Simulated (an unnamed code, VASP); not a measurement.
**MoP in two plane-wave programs**

Wanted: the spread between two codes on one cell, functional and k mesh.

Program: the unnamed code. Level of theory: plane waves, with VASP 6.6.1 beside it; relaxation of cell and atoms at PBEsol. Results are calculated unless marked as measured.

### Step 1. The starting structure

Symmetry: P-6m2, No. 187, hexagonal system. The conventional cell has a = 3.223 Å, b = 3.223 Å, c = 3.191 Å, α = 90.00°, β = 90.00°, γ = 120.00°. Nearest to Mo lie 6 P at 2.45 Å. Nearest to P lie 6 Mo at 2.45 Å. Farther neighbours are not listed.

Structure file:

```
Mo P
1.0
     3.22300    0.00000    0.00000
    -1.61150    2.79120    0.00000
     0.00000    0.00000    3.19100
Mo P
1 1
Direct
  0.00000 0.00000 0.00000
  0.33333 0.66667 0.50000
```

### Step 2. VASP: relaxation of cell and atoms, PBEsol

The relaxed volume is the usual yardstick between codes: its relative difference is about their pressure difference at one cell divided by the bulk modulus.

Lines of VASP's logs that name or quote its potential files are left out.

INCAR

```
SYSTEM = MoP
PREC = Accurate
ENCUT = 520
EDIFF = 1E-07
NELM = 100
ISMEAR = 1
SIGMA = 0.15
LREAL = .FALSE.
ALGO = Normal
GGA = PS
NBANDS = 15
LASPH = .TRUE.
LORBIT = 11
LWAVE = .FALSE.
LCHARG = .FALSE.
KPAR = 4
IBRION = 2
NSW = 50
ISIF = 3
EDIFFG = -0.005
```

POSCAR

```
MoP
1.0
    3.2230000000      0.0000000000      0.0000000000
   -1.6115000000      2.7911998764      0.0000000000
    0.0000000000      0.0000000000      3.1910000000
Mo P
1 1
Direct
    0.0000000000      0.0000000000      0.0000000000
    0.3333333333      0.6666666667      0.5000000000
```

KPOINTS

```
Automatic mesh
0
Gamma
18 18 16
0 0 0
```

PAW data sets: Mo_sv and P (PBE family, release 64).

Launch:

```console
$ mpirun -np 4 vasp_std
```

Numbers of over 12 decimals in the logs are rounded to 6 here.

The log of the run:

```text
[banner, memory and clock lines left out]
running    4 mpi-ranks, on    1 nodes
 distrk:  each k-point on    1 cores,    4 groups
 distr:  one band on    1 cores,    1 groups

 POSCAR found type information on POSCAR MoP
 POSCAR found :  2 types and       2 ions
|                                                                             |
|               ----> ADVICE to this user running VASP <----                  |
|                                                                             |
|     You enforced a specific xc type in the INCAR file but a different       |
|     [... a line on the potential file left out ...]
|     I HOPE YOU KNOW WHAT YOU ARE DOING!                                     |
|                                                                             |

 LDA part: xc-table for (Slater+PW92), standard interpolation
 POSCAR, INCAR and KPOINTS ok, starting setup
 FFT: planning ... GRIDC
 FFT: planning ... GRID_SOFT
 FFT: planning ... GRID
 WAVECAR not read
 entering main loop
       N       E                     dE             d eps       ncg     rms          rms(c)
DAV:   1     0.118303378501E+03    0.11830E+03   -0.99803E+03  9990   0.121E+03
DAV:   2    -0.176245280219E+02   -0.13593E+03   -0.13274E+03 12377   0.328E+02
DAV:   3    -0.201050507536E+02   -0.24805E+01   -0.24663E+01 12202   0.428E+01
DAV:   4    -0.201163157424E+02   -0.11265E-01   -0.11263E-01 12153   0.331E+00
DAV:   5    -0.201164110981E+02   -0.95356E-04   -0.95355E-04 12342   0.288E-01    0.227E+01
DAV:   6    -0.191093444356E+02    0.10071E+01   -0.42416E+00 10956   0.174E+01    0.520E+00
DAV:   7    -0.190625350708E+02    0.46809E-01   -0.20166E-01 10298   0.389E+00    0.396E+00
DAV:   8    -0.190473093455E+02    0.15226E-01   -0.34450E-02 12734   0.142E+00    0.299E-01
DAV:   9    -0.190471830092E+02    0.12634E-03   -0.65471E-04 10970   0.252E-01    0.193E-01
DAV:  10    -0.190471561826E+02    0.26827E-04   -0.22426E-04 12307   0.148E-01    0.314E-02
DAV:  11    -0.190471549894E+02    0.11932E-05   -0.15827E-05 11152   0.380E-02    0.189E-02
DAV:  12    -0.190471548119E+02    0.17758E-06   -0.62905E-07 12265   0.646E-03    0.263E-03
DAV:  13    -0.190471546988E+02    0.11303E-06   -0.22599E-08  5744   0.141E-03    0.587E-04
DAV:  14    -0.190471546866E+02    0.12223E-07   -0.36742E-09  5380   0.518E-04
   1 F= -.19047155E+02 E0= -.19046963E+02  d E =-.190472E+02
[...]
2 F= -.19031400E+02 E0= -.19031171E+02  d E =0.157549E-01
[...]
3 F= -.19051518E+02 E0= -.19051309E+02  d E =-.436346E-02
[...]
4 F= -.19051518E+02 E0= -.19051309E+02  d E =-.436353E-02
 curvature:  -0.15 expect dE=-0.110E-04 dE for cont linesearch -0.469E-06
 ZBRENT: accuracy reached
 trial: gam= 0.01344 g(F)=  0.330E-48 g(S)=  0.721E-04 ort =-0.287E-03 (trialstep = 0.865E+00)
 search vector abs. value=  0.692E-04
 bond charge predicted
       N       E                     dE             d eps       ncg     rms          rms(c)
DAV:   1    -0.190517516477E+02   -0.23343E-03   -0.78714E-03 10032   0.871E-01    0.903E-02
DAV:   2    -0.190515847987E+02    0.16685E-03   -0.28111E-04 11859   0.151E-01    0.358E-02
DAV:   3    -0.190515487686E+02    0.36030E-04   -0.71567E-05 11782   0.676E-02    0.998E-03
DAV:   4    -0.190515477543E+02    0.10143E-05   -0.39537E-06 11831   0.172E-02    0.729E-03
DAV:   5    -0.190515479221E+02   -0.16774E-06   -0.21584E-07 11443   0.375E-03    0.129E-03
DAV:   6    -0.190515479464E+02   -0.24271E-07   -0.18092E-08  5303   0.106E-03
   5 F= -.19051548E+02 E0= -.19051344E+02  d E =-.297287E-04
 trial-energy change:   -0.000030  1 .order   -0.000030   -0.000059   -0.000000
 step:   0.8705(harm=  0.8705)  dis= 0.00000  next Energy=   -19.051548 (dE=-0.297E-04)
 reached required accuracy - stopping structural energy minimisation
```

Hardware: 4 MPI ranks of Intel Xeon Platinum 8259CL at 2.50GHz (Skylake/Cascade Lake), shared host.

OUTCAR, selected parts (step 2):

```text
ion  position               nearest neighbor table
   1  0.000  0.000  0.000-   2 2.45   2 2.45   2 2.45   2 2.45   2 2.45   2 2.45
   2  0.333  0.667  0.500-   1 2.45   1 2.45   1 2.45   1 2.45   1 2.45   1 2.45

  LATTYP: Found a hexagonal cell.
 ALAT       =     3.2230000000
 C/A-ratio  =     0.9900713621

 Subroutine GETGRP returns: Found 12 space group operations
 (whereof 12 operations were pure point group operations)

The static configuration has the point symmetry D_3h.

 Found    333 irreducible k-points:

   k-points           NKPTS =    333   k-points in BZ     NKDIM =    333   number of bands    NBANDS=     15

   dimension x,y,z NGX =    24 NGY =   24 NGZ =   24
   dimension x,y,z NGXF=    48 NGYF=   48 NGZF=   48

   ENCUT  =  520.0 eV  38.22 Ry    6.18 a.u.   5.99  5.99  5.93*2*pi/ulx,y,z

   NELECT =      19.0000    total number of electrons

 k-points in reciprocal lattice and weights: Automatic mesh
   0.00000000  0.00000000  0.00000000       0.000
   0.05555556 -0.00000000  0.00000000       0.001
   0.11111111 -0.00000000  0.00000000       0.001
   0.16666667 -0.00000000  0.00000000       0.001
   0.22222222  0.00000000  0.00000000       0.001
   0.27777778 -0.00000000  0.00000000       0.001
   0.33333333 -0.00000000  0.00000000       0.001
   0.38888889 -0.00000000  0.00000000       0.001
   0.44444444  0.00000000  0.00000000       0.001
[...]
0.33333333  0.27777778  0.50000000       0.002
   0.33333333  0.33333333  0.50000000       0.000

 average (electrostatic) potential at core
       1 -69.5430       2 -77.0479

 E-fermi :  12.0335

 k-point     1 :       0.0000    0.0000    0.0000
  band No.  band energies     occupation
    ...
      5      -1.9755      2.00000
      6       7.7362      2.00000
      7       8.6889      2.00000
      8       8.6889      2.00000
      9      11.3647      2.00000
     10      12.3384     -0.01437
     11      12.3384     -0.01437
     12      16.2664      0.00000
     13      16.2664      0.00000
     14      17.6079      0.00000
    ...

 k-point     2 :       0.0556   -0.0000    0.0000
  band No.  band energies     occupation
    ...
      5      -1.9170      2.00000
      6       7.7190      2.00000
      7       8.6215      2.00000
      8       8.7398      2.00000
      9      10.9725      2.00000
     10      12.3141     -0.02372
     11      12.7755     -0.00000
     12      15.9987      0.00000
     13      16.1452      0.00000
     14      17.8241      0.00000
    ...

 k-point     3 :       0.1111   -0.0000    0.0000
  band No.  band energies     occupation
    ...
      5      -1.7444      2.00000
      6       7.5949      2.00000
      7       8.5169      2.00000
      8       8.8892      2.00000
      9      10.3623      2.00000
     10      12.2453     -0.06266
     11      13.5143     -0.00000
     12      15.3726      0.00000
     13      15.8353      0.00000
     14      18.3629      0.00000
    ...

  Total        0.0057609      0.0057609      0.0084703      0.0000000     -0.0000000      0.0000000
  in kB        0.3262664      0.3262664      0.4797091      0.0000000     -0.0000000      0.0000000
  external PRESSURE =       0.3774140 kB  Pullay stress =       0.0000000 kB

  energy-cutoff  :      520.00
  volume of cell :       28.29
      direct lattice vectors                 reciprocal lattice vectors
     3.207077243  0.000000000  0.000000000     0.311810388  0.180023812  0.000000000
    -1.603538622  2.777410365  0.000000000    -0.000000000  0.360047623 -0.000000000
    -0.000000000 -0.000000000  3.175992360     0.000000000 -0.000000000  0.314862218

 POSITION                                       TOTAL-FORCE (eV/Angst)
 -----------------------------------------------------------------------------------
     -1.60354      2.77741      0.00000        -0.000000     -0.000000      0.000000
     -0.00000      1.85161      1.58800         0.000000      0.000000     -0.000000
 -----------------------------------------------------------------------------------
    total drift:                               -0.000000      0.000000      0.000000

  FREE ENERGIE OF THE ION-ELECTRON SYSTEM (eV)
  ---------------------------------------------------
  free  energy   TOTEN  =       -19.0515479464 eV

  energy  without entropy=      -19.0509372535  energy(sigma->0) =      -19.05134438

 reached required accuracy - stopping structural energy minimisation

 total charge
# of ion       s       p       d       tot
------------------------------------------
    1        2.279   6.199   4.160  12.638
    2        1.010   1.511   0.000   2.521
--------------------------------------------------
tot          3.289   7.711   4.160  15.159

[... 3 further parts left out ...]
```

CONTCAR:

```
MoP
   1.00000000000000
     3.2070772432165122    0.0000000000000000    0.0000000000000000
    -1.6035386216082561    2.7774103645271779    0.0000000000000000
    -0.0000000000000000   -0.0000000000000000    3.1759923597325721
  Mo              P
     1     1
Direct
     0.0000000000000000    1.0000000000000000    0.0000000000000000
     0.3333333332999970    0.6666666667000030    0.5000000000000000
```

This run has no spin polarisation. Its electron count is odd, so without a moment it is a metal by construction. The run keeps the 12 symmetry operations of its start, so it cannot find a distortion of lower symmetry.

### Step 3. The unnamed code: relaxation of cell and atoms, PBEsol

The unnamed code runs on its default PAW (the set named soft_2) files.

The same cell, functional, mesh and smearing now go to the unnamed code, which takes its cutoff from its data sets.

input.yaml

```yaml
crystal:
  lattice:
    - [3.223, 0.0, 0.0]
    - [-1.6115, 2.7911998764, 0.0]
    - [0.0, 0.0, 3.191]
  atoms:
    - { symbol: Mo, position: [0.0, 0.0, 0.0] }
    - { symbol: P, position: [0.3333333333, 0.6666666667, 0.5] }
hamiltonian:
  xc: pbesol
  pseudopotentials: { kind: paw }
kpoints:
  mp_grid: { grid: [18, 18, 16] }
scf:
  occupations: { method: methfessel_paxton, width: 0.15 }
relax:
  f_tol: 0.01
  max_steps: 60
  cell: { stress_tol: 0.05 }
output:
  forces: true
  stress: true
```

Launch:

```console
$ dft run input.yaml --threads 4 --pin off --max-ram 9216MiB --backend cpu --events-out ev --progress --plain --runs-dir out
```

The log of the run:

```text
Engine: dft, x86_64-unknown-linux-gnu
Pseudopotentials: kind: paw
Pseudopotential: Mo, paw, valence charge 14, recommended cutoff 420 eV (normal), Mo.paw
Pseudopotential: P, paw, valence charge 5, recommended cutoff 420 eV (normal), P.paw
Functional definition: PBEsol
  exchange = pbesol_x
  correlation = pbesol_c
Crystal: 2 atoms, lattice volume = 28.706 Å³
Basis set: ecut = 420 eV, 551 PW (Γ), exchange–correlation on 48×48×48 points (8 copies of the dense FFT grid, shifted against one another)
Bands: 14, of which v1, the nominal top of the filled ones, is band 10 counted from 1 (9 counted from 0)
Symmetry: 12 space group operations
Space group: P-6m2 (ITA 187), of the structure as read, at distance tolerance 3.1e-5 Å
k-points: 333 of 5184 (time reversal used)
Non-local potential: Mo, projectors of the file, l = 0: 3, l = 1: 2, l = 2: 2, l = 3: 1
Non-local potential: P, projectors of the file, l = 0: 2, l = 1: 2, l = 2: 2
PAW form: soft (Blöchl's): semilocal exchange-correlation on the pseudo side does not see the compensation charge
PAW frozen core: Mo, regenerated for the run's functional, and the local potential with it (the file was generated under x = pbe(κ = 0.804, μ = 0.219515), c = pbe(β = 0.066725))
PAW frozen core: P, regenerated for the run's functional, and the local potential with it (the file was generated under x = pbe(κ = 0.804, μ = 0.219515), c = pbe(β = 0.066725))
PAW one-centre angular grid: Mo, 590 points (default); XC on 64 Gauss nodes
PAW one-centre angular grid: P, 110 points (default); XC on 64 Gauss nodes
Initial density: superposition of atomic densities (neutral atoms: chi_scale 0, normalization atom), corrected by the library's trained network
Initial wavefunctions: pseudopotential atomic-orbital guess
Functional: x = pbesol(κ = 0.804, μ = 0.123457), c = pbesol(β = 0.046)
SCF iter   1: F=—  HF=-5639.031863 eV  |F-HF|=—  |Δ(HF+E_count)|=         —  Δρ=7.48e-3  dr2=6.95e-3  ethr=1.77e-3  ⟨swp⟩=5.0  Hψ=27186  notcnv=0
preconditioner: auto → none  [metal: Δε(μ)=0.010 eV  Ē_g=8.826 eV  σ=0.150 eV  W_gap=0.06  n_scr=8 (ndim 8)  ℏωp=23.0 eV  f_vac=0.000  D(μ)=0.88/eV (n_scr^D=8)  sad-step TF]
SCF iter   2: F=—  HF=-5639.031514 eV  |F-HF|=—  |Δ(HF+E_count)|=   3.49e-4  S|Δr|=    0.00e0  Δρ=4.30e-3  dr2=2.49e-3  ethr=3.66e-5  ⟨swp⟩=1.1  Hψ=7353  notcnv=0
SCF iter   3: F=—  HF=-5639.031494 eV  |F-HF|=—  |Δ(HF+E_count)|=   2.00e-5  S|Δr|=    0.00e0  Δρ=2.15e-4  dr2=7.57e-6  ethr=1.31e-5  ⟨swp⟩=2.3  Hψ=6821  notcnv=0
SCF iter   4: F=—  HF=-5639.031494 eV  |F-HF|=—  |Δ(HF+E_count)|=   4.41e-7  S|Δr|=    0.00e0  Δρ=3.87e-5  dr2=2.74e-7  ethr=3.98e-8  ⟨swp⟩=2.4  Hψ=7620  notcnv=0
SCF iter   5: F=-5639.031494 eV  HF=-5639.031494 eV  |F-HF|=7.21e-9  |Δ(HF+E_count)|=   1.74e-8  S|Δr|=    0.00e0  Δρ=6.79e-6  dr2=1.12e-8  ethr=5.26e-10  ⟨swp⟩=4.6  Hψ=14760  notcnv=0
SCF 1 converged in 5 iterations: F = -5639.031494 eV  dr2 = 1.12e-8
  greatest PAW one-centre occupation: 0.999 electrons in one spin orbital (limit 2), on the Mo atom at site 0 (counted from 0), in its partial waves of l = 0
relax step   1: F+E_penalty+E_count = -5639.03149380 eV  Δ(F+E_penalty+E_count) = +0.000e0 eV  max|allowed force component| = 1.850e-17 eV/Å  Δτ_max = 0.0000 Å  P = -3.712 GPa  Ω = 28.706 Å³  (5 SCF iters, dr2 threshold 1.00e-7 eV, accepted)
[...]
relax step   2: F+E_penalty+E_count = -5639.03629928 eV  Δ(F+E_penalty+E_count) = -4.805e-3 eV  max|allowed force component| = 9.252e-18 eV/Å  Δτ_max = 0.0000 Å  P = +1.096 GPa  Ω = 28.111 Å³  energy of the carried Pulay correction = +1.272e-4 eV  (4 SCF iters, dr2 threshold 2.00e-7 eV, accepted)
[...]
relax step   3: F+E_penalty+E_count = -5639.03684357 eV  Δ(F+E_penalty+E_count) = -5.443e-4 eV  max|allowed force component| = 9.252e-17 eV/Å  Δτ_max = 0.0000 Å  P = +0.031 GPa  Ω = 28.259 Å³  energy of the carried Pulay correction = +9.654e-5 eV  (4 SCF iters, dr2 threshold 2.00e-7 eV, accepted)
[...]
relax step   4: F+E_penalty+E_count = -5639.03689788 eV  Δ(F+E_penalty+E_count) = -5.431e-5 eV  max|allowed force component| = 0.000e0 eV/Å  Δτ_max = 0.0000 Å  P = -0.001 GPa  Ω = 28.254 Å³  energy of the carried Pulay correction = +9.711e-5 eV  (3 SCF iters, dr2 threshold 2.00e-7 eV, accepted)
[...]
relax step   5: F+E_penalty+E_count = -5639.03680591 eV  Δ(F+E_penalty+E_count) = +9.198e-5 eV  max|allowed force component| = 0.000e0 eV/Å  Δτ_max = 0.0000 Å  P = -0.003 GPa  Ω = 28.254 Å³  stress off target by 6.22e-3 GPa  SCF on the basis re-selected at this cell (its energy is not comparable with the rows above)  (4 SCF iters)
basis re-selected at this cell: Δ(F+E_penalty+E_count) = +9.198e-5 eV, ΔP = -0.002 GPa vs the last step (what re-selecting the basis moved, of the pressure what is left beyond the Pulay correction that the steps carried, after the strain that the cell walked since its last selection, with what the two solves' SCF thresholds leave and, on support functions, any second-order correction that the steps lacked; it is no measure of the basis error at this ecutwfc). This SCF's stress stands 6.22e-3 GPa from its target on what of the cell is left free (relax.cell.stress_tol is 5.00e-2 GPa) and its largest allowed force component is 0.00e0 eV/Å (relax.f_tol is 1.00e-2 eV/Å): [rest of the remark cut]
SCF converged after 4 iterations
Stability not checked: this state was not tested for a lower state beside it, because cold or Methfessel-Paxton smearing, or corrected tetrahedra, fill the levels in a way that the test cannot read (fill_not_monotonic; see scf.lower_state_search)
Free energy (F): -5639.036806 eV
Harris-Foulkes:  -5639.036806 eV  (|F-HF|=1.82e-12)
Internal energy: -5639.036184 eV  (E = F + TS)
E sigma→0 (E₀):  -5639.036650 eV
Entropy (-TS):   -0.000622 eV (-0.311 meV/atom)
Fermi energy:    17.466397 eV
Step filling:    the computed levels leave a gap of 0.0100 eV = 0.1 smearing widths at the electron count; against every level under it full and every level over it empty, smearing changes F+E_penalty+E_count by -0.139 meV and its σ→0 estimate by +0.016 meV
--- Per-component energies (eV) ---
  E_band       = -58.416064
  E_kinetic    = 518.298150
  E_local      = -1015.592736  (includes V_loc(G=0)·N_el)
  E_nonlocal   = 178.507239
  E_hartree    = 353.320700
  E_xc         = -246.414942
  E_vxc        = -293.135603  (∫ρ·V_xc dr)
  E_paw        = -3698.270110  (= ΣΔE_a)
  E_vpaw       = -153.134555  (= ΣTr[D̂ρ^β])
  E_aug_tail   = 0.000045  (compensation charges beyond the density's cutoff)
  E_ewald      = -1729.139927
  E_core_change = 0.255395  (= ΣΔE_core)
  E_smearing   = -0.000622  (= −TS)
  E_closure    = 0.000000  (closes the sum)
  Σ components = -5639.036806   (vs F -5639.036806, Δ=0.00e0)
--- Forces (eV/Å), atoms counted from 1 ---
  atom   1  Mo     0.00000000    -0.00000000     0.00000000
  atom   2  P      0.00000000    -0.00000000     0.00000000
  max |Σ_I F_I| component: 1.48e-16 eV/Å
--- Stress (GPa, compression-positive) ---
       -0.006219       0.000000       0.000000
        0.000000      -0.006219       0.000000
        0.000000       0.000000       0.002290
  P = ⅓ Tr σ = -0.0034 GPa (-0.034 kbar)
--- Relaxed structure (4 steps of the walk, 4 accepted, 1 SCFs on fresh bases) ---
  F+E_penalty+E_count = -5639.03680591 eV   max|allowed force component| = 0.000e0 eV/Å   (the final SCF, on the basis selected at the relaxed cell)
  cell:  # Å, volume = 28.2539 Å³
    - [3.205753, 0, 0.0]
    - [-1.602877, 2.776264, 0.0]
    - [0.0, 0.0, 3.174592]
  atoms:
    - { symbol: Mo, position: [0.0, -3.700743415524894e-17, 0.0] }
    - { symbol: P, position: [0.333333, 0.666667, 0.5] }
```

Wall time 16 s (4 threads of Intel Xeon Platinum 8488C (Sapphire Rapids), shared host); peak memory 0.51 GiB.

### Step 4. Side by side

Known differences besides the PAW data sets themselves: both relaxations stop at a tolerance, which leaves soft axes loose, and VASP keeps its plane-wave basis; the cutoff is 420 eV in the unnamed code and 520 eV in VASP; the unnamed code makes its cores anew for this functional, VASP keeps those of its PBE data sets; the unnamed code adds a Pulay correction to the stress that steers its cell, VASP none. Total energies have different zeros and are not compared.

Compared:

```
                                         quantity  unnamed  VASP  difference
                                      volume (Å³)   28.25  28.29     -0.13 %
edge a after relaxation, in the typed setting (Å)   3.206  3.207     -0.04 %
edge c after relaxation, in the typed setting (Å)   3.175  3.176     -0.04 %
```

The walks stopped with 0.00 GPa left in the unnamed code and 0.04 GPa in VASP; each walk ends within a tolerance, so the volume difference is uncertain by about these residues over the bulk modulus, most in soft cells.

### Step 5. What came out

```yaml
difference_in_volume_relaxation_of_cell_and_atoms_pbesol: -0.13 %
```

In words: The difference in volume is -0.13 % (relaxation of cell and atoms, PBEsol), within the 1.2 % picked in this series as the mark of a large difference, as far as the stopping tolerances let one tell. Differences of this kind measure data sets and numerical settings, not the functional's error against experiment.

[Lines on the potential files, build, host, timing and source positions are cut from VASP's logs without a mark.]

[Logs are printed without paths, hosts, clocks, repeated set-up lines and the standing remarks that a program may print on its own settings, such as how far it seeks lower states.]

[Hosts, paths, dates, database ids (printed as entryN), source tags and the programs' standing remarks are cut or masked in the printed files.]
